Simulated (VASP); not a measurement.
# NdSbTe (P4/nmm) in VASP: single point with LDA

Aim: the single point of NdSbTe with LDA.

Program: VASP 6.6.1. These are calculated values, not measurements. Logs are shortened: lines on timing, memory, paths and dates and some standing lists are left out, and cuts for length are marked.

**1. The cell of the first run**

Symmetry: P4/nmm, No. 129, tetragonal system. The conventional cell has a = 4.759 Å, b = 4.759 Å, c = 8.188 Å, α = 90.00°, β = 90.00°, γ = 90.00°. Nd (site symmetry 4mm) has 4 Sb at 2.90 Å and 5 Te at 3.13 to 3.79 Å within 3.8 Å. Sb (site symmetry -4m2) has 4 Nd at 2.90 Å and 4 Sb at 3.37 Å within 3.8 Å. Te (site symmetry 4mm) has 5 Nd at 3.13 to 3.79 Å and 4 Te at 3.64 Å and 4 Sb at 4.15 Å within 4.2 Å.

**2. Single point, LDA, collinear spin, antiferromagnetic start**

Input file INCAR:

```
SYSTEM = NdSbTe
PREC = Accurate
ENCUT = 520
EDIFF = 1E-6
ISMEAR = 0
SIGMA = 0.1
LREAL = .FALSE.
LASPH = .TRUE.
NELM = 150
ALGO = Normal
ISIF = 2
LWAVE = .FALSE.
LCHARG = .FALSE.
ISPIN = 2
MAGMOM = 3.63 -3.63 0 0 0 0
LORBIT = 11
LMAXMIX = 6
GGA = CA
NBANDS = 38
```

Input file KPOINTS:

```
Automatic mesh
0
G
  1 1 1
  0 0 0
```

Input file POSCAR:

```
NdSbTe
1.0
    4.7593876963      0.0000000000      0.0000000000
    0.0000000000      4.7593876963      0.0000000000
    0.0000000000      0.0000000000      8.1882858528
Nd Sb Te
2 2 2
Direct
    0.0000000000      0.5000000000      0.7979558129
    0.5000000000      0.0000000000      0.2020441910
    0.0000000000      0.0000000000      0.0000000060
    0.5000000000      0.5000000000      0.0000000060
    0.0000000000      0.5000000000      0.4154046792
    0.5000000000      0.0000000000      0.5845953049
```

Potentials or basis: VASP PAW PBE potentials, release 64 (Nd, Sb, Te).

On the command line:

```
cat potpaw_PBE.64/Nd/POTCAR potpaw_PBE.64/Sb/POTCAR potpaw_PBE.64/Te/POTCAR > POTCAR
mpirun -np 1 vasp_gam > vasp.out
```

OUTCAR:

```text
SYSTEM = NdSbTe
   PREC = Accurate
   ENCUT = 520
   EDIFF = 1E-6
   ISMEAR = 0
   LREAL = .FALSE.
   LASPH = .TRUE.
   NELM = 150
   ISIF = 2
   ISPIN = 2
   LORBIT = 11
   GGA = CA

 ion  position               nearest neighbor table
   1  0.000  0.500  0.798-   3 2.90   4 2.90   3 2.90   4 2.90   5 3.13
   2  0.500  0.000  0.202-   3 2.90   4 2.90   4 2.90   3 2.90   6 3.13
   3  0.000  0.000  0.000-   2 2.90   2 2.90   1 2.90   1 2.90   4 3.37   4 3.37   4 3.37   4 3.37

   4  0.500  0.500  0.000-   2 2.90   2 2.90   1 2.90   1 2.90   3 3.37   3 3.37   3 3.37   3 3.37

   5  0.000  0.500  0.415-   1 3.13   6 3.64   6 3.64   6 3.64   6 3.64
   6  0.500  0.000  0.585-   2 3.13   5 3.64   5 3.64   5 3.64   5 3.64

  LATTYP: Found a simple tetragonal cell.
 ALAT       =     4.7593876963
 C/A-ratio  =     1.7204494307

  Lattice vectors:

 A1 = (   4.7593876963,   0.0000000000,   0.0000000000)
 A2 = (   0.0000000000,   4.7593876963,   0.0000000000)
 A3 = (   0.0000000000,   0.0000000000,   8.1882858528)

Analysis of symmetry for initial positions (statically):
=====================================================================
 Subroutine PRICEL returns:
 Original cell was already a primitive cell.

 Routine SETGRP: Setting up the symmetry group for a
 simple tetragonal supercell.

 Subroutine GETGRP returns: Found 16 space group operations
 (whereof  8 operations were pure point group operations)
 out of a pool of 16 trial point group operations.

The static configuration has the point symmetry D_2d.
 The point group associated with its full space group is D_4h.

Analysis of symmetry for dynamics (positions and initial velocities):
=====================================================================
 Subroutine PRICEL returns:
 Original cell was already a primitive cell.

 Routine SETGRP: Setting up the symmetry group for a
 simple tetragonal supercell.

 Subroutine GETGRP returns: Found 16 space group operations
 (whereof  8 operations were pure point group operations)
 out of a pool of 16 trial point group operations.

The dynamic configuration has the point symmetry D_2d.
[... 126 lines left out ...]
   AEXX    =    0.0000 exact exchange contribution
   IVDW    =     0    specifies the selected vdW correction
   LEPSILON=     F    determine dielectric tensor
   LRPA    =     F    only Hartree local field effects (RPA)
 spin polarized calculation
 Gauss-broadening in eV      SIGMA  =   0.10
  energy-cutoff  :      520.00
  volume of cell :      185.48
 maximum number of plane-waves:      2504
 NGX is ok and might be reduce to    36
   NGX = 17   NGY = 17   NGZ = 31

 number of electron      50.0000003 magnetization      -0.0000000

 Free energy of the ion-electron system (eV)
  ---------------------------------------------------
  ext. energy  EPLUGINS =         0.00000000
  ---------------------------------------------------
  free energy    TOTEN  =       -32.94430043 eV

  energy without entropy =      -32.79927530  energy(sigma->0) =      -32.87178787

 E-fermi :   6.2048     XC(G=0):  -9.8754

 val. band max:        6.1184556333   @ k =   0.0000   0.0000   0.0000
 cond. band min:       6.2760627989   @ k =   0.0000   0.0000   0.0000
 fundamental gap:      0.1576071656
 Fermi energy:         6.2047908430

 spin component 1

 k-point     1 :       0.0000    0.0000    0.0000
  band No.  band energies     occupation
      1     -30.8792      1.00000
      2     -29.4752      1.00000
      3     -12.4607      1.00000
      4     -12.3600      1.00000
      5     -12.3600      1.00000
      6     -11.3844      1.00000
[... 29 lines left out ...]
     36       8.1208      0.00000
     37       8.1236      0.00000
 Fermi energy:         6.2047908430

 spin component 2

 k-point     1 :       0.0000    0.0000    0.0000
  band No.  band energies     occupation
      1     -30.8792      1.00000
      2     -29.4752      1.00000
      3     -12.4607      1.00000
      4     -12.3600      1.00000
      5     -12.3600      1.00000
      6     -11.3844      1.00000
[... 29 lines left out ...]
     36       8.1207      0.00000
     37       8.1209      0.00000
 [bands above 37 left out]

------------------------ aborting loop because EDIFF is reached ----------------------------------------

  FORCE on cell =-STRESS in cart. coord.  units (eV):
  Direction    XX          YY          ZZ          XY          YZ          ZX
  --------------------------------------------------------------------------------------
  -------------------------------------------------------------------------------------
  Total        0.1935708      0.1935708      0.1597729      0.0000000      0.0000000      0.0000000
  in kB        1.6720729      1.6720729      1.3801253      0.0000000      0.0000000      0.0000000
  external PRESSURE =       1.5747571 kB  Pullay stress =       0.0000000 kB

 VOLUME and BASIS-vectors are now :
 -----------------------------------------------------------------------------
  energy-cutoff  :      520.00
  volume of cell :      185.48
      direct lattice vectors                 reciprocal lattice vectors
     4.759387696  0.000000000  0.000000000     0.210111061  0.000000000  0.000000000
     0.000000000  4.759387696  0.000000000     0.000000000  0.210111061  0.000000000
     0.000000000  0.000000000  8.188285853     0.000000000  0.000000000  0.122125683

 POSITION                                       TOTAL-FORCE (eV/Angst)
 -----------------------------------------------------------------------------------
      0.00000      2.37969      6.53389        -0.000000     -0.000000      0.012075
      2.37969      0.00000      1.65440        -0.000000      0.000000     -0.012075
      0.00000      0.00000      0.00000        -0.000000      0.000000      0.000000
      2.37969      2.37969      0.00000         0.000000     -0.000000      0.000000
      0.00000      2.37969      3.40145        -0.000000      0.000000     -0.013754
      2.37969      0.00000      4.78683        -0.000000      0.000000      0.013754
 -----------------------------------------------------------------------------------
    total drift:                                0.000000     -0.000000     -0.000010

  FREE ENERGIE OF THE ION-ELECTRON SYSTEM (eV)
  ---------------------------------------------------
  free  energy   TOTEN  =       -32.9443004328 eV

  energy  without entropy=      -32.7992753029  energy(sigma->0) =      -32.87178787

 total charge

# of ion       s       p       d       f       tot
--------------------------------------------------
    1        1.968   5.342   0.652   3.334  11.297
    2        1.968   5.342   0.652   3.334  11.297
    3        1.184   1.371   0.020   0.000   2.575
    4        1.184   1.371   0.020   0.000   2.575
    5        1.386   1.942   0.020   0.000   3.347
    6        1.386   1.942   0.020   0.000   3.347
--------------------------------------------------
tot          9.077  17.310   1.384   6.669  34.440

 magnetization (x)

# of ion       s       p       d       f       tot
--------------------------------------------------
    1       -0.005  -0.107   0.063   3.197   3.147
    2        0.005   0.107  -0.063  -3.197  -3.147
    3        0.000   0.000   0.000   0.000   0.000
    4        0.000   0.000   0.000   0.000   0.000
    5       -0.002   0.004  -0.002   0.000   0.001
    6        0.002  -0.004   0.002   0.000  -0.001
--------------------------------------------------
tot          0.000   0.000   0.000   0.000   0.000
```

OSZICAR:

```text
N       E                     dE             d eps       ncg     rms          rms(c)
DAV:   1     0.624280388503E+03    0.62428E+03   -0.19482E+04   182   0.297E+03
[... 17 lines left out ...]
DAV:  19    -0.329444030820E+02    0.25303E-03   -0.15787E-03   288   0.239E-01    0.209E-01
DAV:  20    -0.329442963172E+02    0.10676E-03   -0.32583E-04   248   0.138E-01    0.675E-02
DAV:  21    -0.329443006472E+02   -0.43299E-05   -0.36193E-05   272   0.468E-02    0.400E-02
DAV:  22    -0.329442994003E+02    0.12469E-05   -0.15870E-05   272   0.243E-02    0.270E-02
DAV:  23    -0.329443025451E+02   -0.31448E-05   -0.24528E-06   208   0.162E-02    0.260E-02
DAV:  24    -0.329443011677E+02    0.13773E-05   -0.11153E-06   160   0.153E-02    0.138E-02
DAV:  25    -0.329443004328E+02    0.73497E-06   -0.11364E-06   160   0.175E-02
   1 F= -.32944300E+02 E0= -.32871788E+02  d E =-.145025E+00  mag=    -0.0000
```

Run time: 20 s. Hardware: 1 thread of Intel Xeon 6975P-C (Granite Rapids), shared host; peak memory 0.25 GiB.

Results:

| Item | Value |
| --- | --- |
| Free energy | -32.9443 eV |
| Pressure | 0.2 GPa |
| Largest force | 0.014 eV/Å |
| Net moment | 0.00 μB per cell |
| Site moments | Nd +3.15, -3.15; Sb +0.00; Te +0.00, -0.00 μB |
| Valence electrons inside the program's atomic spheres | Nd 11.30; Sb 2.58; Te 3.35 |

Forces on the atoms (eV/Å):
```
Nd   0.000  0.000  0.012
Nd   0.000  0.000 -0.012
Sb   0.000  0.000  0.000
Sb   0.000  0.000  0.000
Te   0.000  0.000 -0.014
Te   0.000  0.000  0.014
```

Levels at points of the mesh, in eV from the Fermi level:
Spin up:
```
           k point  band 22  band 23  band 24  band 25  band 26  band 27  band 28  band 29
(0.00, 0.00, 0.00)    -0.69    -0.09    -0.09    -0.09     0.07     0.07     0.25     0.25
```
Spin down:
```csv
k point,band 21,band 22,band 23,band 24,band 25,band 26,band 27,band 28,band 29,band 30
"(0.00, 0.00, 0.00)",-0.69,-0.69,-0.09,-0.09,-0.09,0.07,0.07,0.25,0.25,0.67
```

Caveat: the k points lie up to 1.32 Å⁻¹ apart; the magnetic or orbital state may not be the lowest; the PAW data sets were made with another functional, which shifts forces and pressure a little; spin-orbit coupling is left out, which moves the levels of the heavy elements; semilocal functionals describe open f shells poorly, which spoils levels, moments and volumes. The state reached can hang on the start; a lower one may exist.
